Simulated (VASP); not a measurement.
# YIn (Pm-3m) in VASP: single point with r2SCAN

Aim: the single point of YIn with r2SCAN.

All numbers are computed with VASP 6.6.1; they aren't measurements. Logs are shortened: lines on timing, memory, paths and dates and some standing lists are left out, and cuts for length are marked.

### Step 1. The crystal as given

Symmetry: Pm-3m, No. 221, cubic system. Conventional cell: a = 3.810 Å, b = 3.810 Å, c = 3.810 Å, α = 90.00°, β = 90.00°, γ = 90.00°. Around Y (site symmetry m-3m) lie 8 In at 3.30 Å. Around In (site symmetry m-3m) lie 8 Y at 3.30 Å.

### Step 2. Single point, r2SCAN

Contents of INCAR:

```
ALGO     = Normal         # electronic algorithm
EDIFF    = 1E-7           # SCF threshold, eV
ENCUT    = 520            # plane-wave cutoff, eV
ISIF     = 2              # what is computed and relaxed
ISMEAR   = 0              # smearing method
LASPH    = T              # aspherical terms in the spheres
LCHARG   = T              # write CHGCAR
LELF     = T              # ELF
LMIXTAU  = T            
LREAL    = F              # projectors in reciprocal space
LVHAR    = T            
LWAVE    = F              # write WAVECAR
METAGGA  = R2SCAN         # meta-GGA
NBANDS   = 19             # bands
NELM     = 80             # most SCF steps
PREC     = Accurate       # precision mode
SIGMA    = 0.1            # smearing width, eV
```

Contents of KPOINTS:

```
k-points
0
Gamma
  6 6 6
```

Contents of POSCAR:

```
YIn
1.0
    3.8100000000      0.0000000000      0.0000000000
    0.0000000000      3.8100000000      0.0000000000
    0.0000000000      0.0000000000      3.8100000000
Y In
1 1
Direct
    0.5000000000      0.5000000000      0.5000000000
    0.0000000000      0.0000000000      0.0000000000
```

Potentials or basis: VASP PAW PBE potentials, release 64 (Y_sv, In_d).

Command:

```console
> cat potpaw_PBE.64/Y_sv/POTCAR potpaw_PBE.64/In_d/POTCAR > POTCAR
> mpirun -np 1 vasp_std > vasp.out
```

OUTCAR:

```text
EDIFF = 1E-7
   ENCUT = 520
   ISIF = 2
   ISMEAR = 0
   LASPH = T
   LREAL = F
   METAGGA = R2SCAN
   NELM = 80
   PREC = Accurate

 ion  position               nearest neighbor table
   1  0.500  0.500  0.500-   2 3.30   2 3.30   2 3.30   2 3.30   2 3.30   2 3.30   2 3.30   2 3.30

   2  0.000  0.000  0.000-   1 3.30   1 3.30   1 3.30   1 3.30   1 3.30   1 3.30   1 3.30   1 3.30

  LATTYP: Found a simple cubic cell.
 ALAT       =     3.8100000000

  Lattice vectors:

 A1 = (   3.8100000000,   0.0000000000,   0.0000000000)
 A2 = (   0.0000000000,   3.8100000000,   0.0000000000)
 A3 = (   0.0000000000,   0.0000000000,   3.8100000000)

Analysis of symmetry for initial positions (statically):
=====================================================================
 Subroutine PRICEL returns:
 Original cell was already a primitive cell.

 Routine SETGRP: Setting up the symmetry group for a
 simple cubic supercell.

 Subroutine GETGRP returns: Found 48 space group operations
 (whereof 48 operations were pure point group operations)
 out of a pool of 48 trial point group operations.

The static configuration has the point symmetry O_h .

Analysis of symmetry for dynamics (positions and initial velocities):
=====================================================================
 Subroutine PRICEL returns:
 Original cell was already a primitive cell.

 Routine SETGRP: Setting up the symmetry group for a
 simple cubic supercell.

 Subroutine GETGRP returns: Found 48 space group operations
 (whereof 48 operations were pure point group operations)
 out of a pool of 48 trial point group operations.

The dynamic configuration has the point symmetry O_h .

 Subroutine INISYM returns: Found 48 space group operations
 (whereof 48 operations are pure point group operations),
 and found     1 'primitive' translations

----------------------------------------------------------------------------------------

                                     Primitive cell

  volume of cell :      55.3063

  direct lattice vectors                    reciprocal lattice vectors
     3.810000000  0.000000000  0.000000000     0.262467192  0.000000000  0.000000000
     0.000000000  3.810000000  0.000000000     0.000000000  0.262467192  0.000000000
     0.000000000  0.000000000  3.810000000     0.000000000  0.000000000  0.262467192

  length of vectors
     3.810000000  3.810000000  3.810000000     0.262467192  0.262467192  0.262467192

  position of ions in fractional coordinates (direct lattice)
     0.500000000  0.500000000  0.500000000
[... 72 lines left out ...]
   NELM   =     80;   NELMIN=  2; NELMDL= -5     # of ELM steps
   EDIFF  = 0.1E-06   stopping-criterion for ELM
   LREAL  =      F    real-space projection
   EDIFFG = 0.1E-05   stopping-criterion for IOM
   NSW    =      0    number of steps for IOM
   IBRION =     -1    ionic relax: 0-MD 1-quasi-New 2-CG
   NFREE  =      0    steps in history (QN), initial steepest desc. (CG)
   ISIF   =      2    stress and relaxation
   ISYM   =      2    0-nonsym 1-usesym 2-fastsym
   POTIM  = 0.5000    time-step for ionic-motion
   TEBEG  =    0.0;   TEEND  =   0.0 temperature during run
   PSTRESS=    0.0 pullay stress
   NELECT =      24.0000    total number of electrons
   NUPDOWN=      -1.0000    fix difference up-down
   EMIN   =  10.00;   EMAX   =-10.00  energy-range for DOS
   EFERMI =   0.00;   METHOD = LEGACY
   ISMEAR =     0;   SIGMA  =   0.10  broadening in eV -4-tet -1-fermi 0-gaus
   EFERMI_NEDOS =   21; number of points for ismear=-14 and -15
   IALGO  =     38    algorithm
   IMIX   =      4    mixing-type and parameters
     AMIX     =   0.40;   BMIX     =  1.00
     AMIX_MAG =   1.60;   BMIX_MAG =  1.00
  volume/ion in A,a.u.               =      27.65       186.61
  Fermi-wavevector in a.u.,A,eV,Ry     =   1.239425  2.342174 20.900922  1.536174
  Thomas-Fermi vector in A             =   2.373909
   LORBIT       =      0    0 simple, 1 ext, 2 COOP (PROOUT), +10 PAW based schemes
   METAGGA = R2SCAN    functional components
   LHFCALC =     F    Hartree Fock is set to
   AEXX    =    0.0000 exact exchange contribution
   IVDW    =     0    specifies the selected vdW correction
   LEPSILON=     F    determine dielectric tensor
   LRPA    =     F    only Hartree local field effects (RPA)
 non-spin polarized calculation
 Gauss-broadening in eV      SIGMA  =   0.10
  energy-cutoff  :      520.00
  volume of cell :       55.31
 maximum number of plane-waves:      1503
   NGX = 15   NGY = 15   NGZ = 15

 number of electron      23.9999987 magnetization

 Free energy of the ion-electron system (eV)
  ---------------------------------------------------
  ext. energy  EPLUGINS =         0.00000000
  ---------------------------------------------------
  free energy    TOTEN  =       -44.05920373 eV

  energy without entropy =      -44.05251354  energy(sigma->0) =      -44.05585863

 E-fermi :   5.7766     XC(G=0): -10.8444

 val. band max:        5.7737247042   @ k =   0.5000   0.1667   0.0000
 cond. band min:       5.7928657058   @ k =   0.3333   0.3333   0.3333
 fundamental gap:      0.0191410016
 Fermi energy:         5.7765901130

 k-point     1 :       0.0000    0.0000    0.0000
  band No.  band energies     occupation
      1     -39.0160      2.00000
      2     -18.2675      2.00000
      3     -18.2675      2.00000
      4     -18.2675      2.00000
      5      -9.2179      2.00000
      6      -9.2179      2.00000
[... 417 lines left out ...]
      6      -9.1919      2.00000
[... 11 lines left out ...]
     18      10.5506      0.00000
     19      13.2730      0.00000

------------------------ aborting loop because EDIFF is reached ----------------------------------------

  FORCE on cell =-STRESS in cart. coord.  units (eV):
  Direction    XX          YY          ZZ          XY          YZ          ZX
  --------------------------------------------------------------------------------------
  -------------------------------------------------------------------------------------
  Total       -0.8650426     -0.8650426     -0.8650426      0.0000000      0.0000000     -0.0000000
  in kB      -25.0595433    -25.0595433    -25.0595433      0.0000000      0.0000000     -0.0000000
  external PRESSURE =     -25.0595433 kB  Pullay stress =       0.0000000 kB

 VOLUME and BASIS-vectors are now :
 -----------------------------------------------------------------------------
  energy-cutoff  :      520.00
  volume of cell :       55.31
      direct lattice vectors                 reciprocal lattice vectors
     3.810000000  0.000000000  0.000000000     0.262467192  0.000000000  0.000000000
     0.000000000  3.810000000  0.000000000     0.000000000  0.262467192  0.000000000
     0.000000000  0.000000000  3.810000000     0.000000000  0.000000000  0.262467192

 POSITION                                       TOTAL-FORCE (eV/Angst)
 -----------------------------------------------------------------------------------
      1.90500      1.90500      1.90500         0.000000      0.000000      0.000000
      0.00000      0.00000      0.00000         0.000000      0.000000      0.000000
 -----------------------------------------------------------------------------------
    total drift:                                0.000000      0.000000      0.000000

  FREE ENERGIE OF THE ION-ELECTRON SYSTEM (eV)
  ---------------------------------------------------
  free  energy   TOTEN  =       -44.0592037252 eV

  energy  without entropy=      -44.0525135432  energy(sigma->0) =      -44.05585863
```

OSZICAR:

```text
N       E                     dE             d eps       ncg     rms          rms(c)
DAV:   1     0.141208454162E+03    0.14121E+03   -0.12090E+04   760   0.150E+03
DAV:   2    -0.353309977873E+02   -0.17654E+03   -0.17239E+03   769   0.368E+02
DAV:   3    -0.493627532319E+02   -0.14032E+02   -0.13835E+02  1300   0.944E+01
[... 13 lines left out ...]
DAV:  17    -0.440591983724E+02    0.27594E-04   -0.47534E-05   903   0.491E-02    0.171E-02
DAV:  18    -0.440592019441E+02   -0.35717E-05   -0.32916E-06  1027   0.162E-02    0.766E-03
DAV:  19    -0.440592033873E+02   -0.14431E-05   -0.68938E-07   870   0.680E-03    0.496E-03
DAV:  20    -0.440592036553E+02   -0.26797E-06   -0.23568E-06   810   0.127E-02    0.158E-03
DAV:  21    -0.440592037252E+02   -0.69925E-07   -0.14887E-07   691   0.399E-03
   1 F= -.44059204E+02 E0= -.44055859E+02  d E =-.669018E-02
```

stdout:

```text
POSCAR found type information on POSCAR Y In
 POSCAR found :  2 types and       2 ions
 scaLAPACK will be used
 -----------------------------------------------------------------------------
|                                                                             |
|                                                                             |
|     You enforced a specific xc type in the INCAR file but a different       |
|     I HOPE YOU KNOW WHAT YOU ARE DOING!                                     |
|                                                                             |
 -----------------------------------------------------------------------------

 LDA part: xc-table for (None), standard interpolation
 POSCAR, INCAR and KPOINTS ok, starting setup
 FFT: planning ... GRIDC
 FFT: planning ... GRID_SOFT
 FFT: planning ... GRID
 WAVECAR not read
 entering main loop
```

It took 2 min on 1 thread of AMD EPYC 7R13 (Zen 3), shared host; peak memory 0.15 GiB.

What came out:

```
Free energy            : -44.0592 eV
Pressure               : -2.5 GPa
Band gap on the k mesh : none (metal or under the smearing width)
```

Levels at points of the mesh, in eV from the Fermi level:
```csv
k point,band 8,band 9,band 10,band 11,band 12,band 13,band 14,band 15,band 16,band 17
"(0.00, 0.00, 0.00)",-14.91,-14.91,-8.40,-0.31,-0.31,2.86,2.86,2.86,3.53,3.53
"(0.50, 0.00, 0.00)",-14.90,-14.87,-6.09,-4.31,0.20,0.67,0.67,3.60,4.57,6.52
"(0.50, 0.50, 0.00)",-14.93,-14.79,-5.44,-1.79,-1.79,-0.39,2.21,2.21,4.66,4.77
"(0.50, 0.50, 0.50)",-14.79,-14.79,-2.71,-2.62,-2.62,-2.62,3.56,3.56,3.56,4.77
```

Caveat: the PAW data sets were made with another functional, which shifts forces and pressure a little.
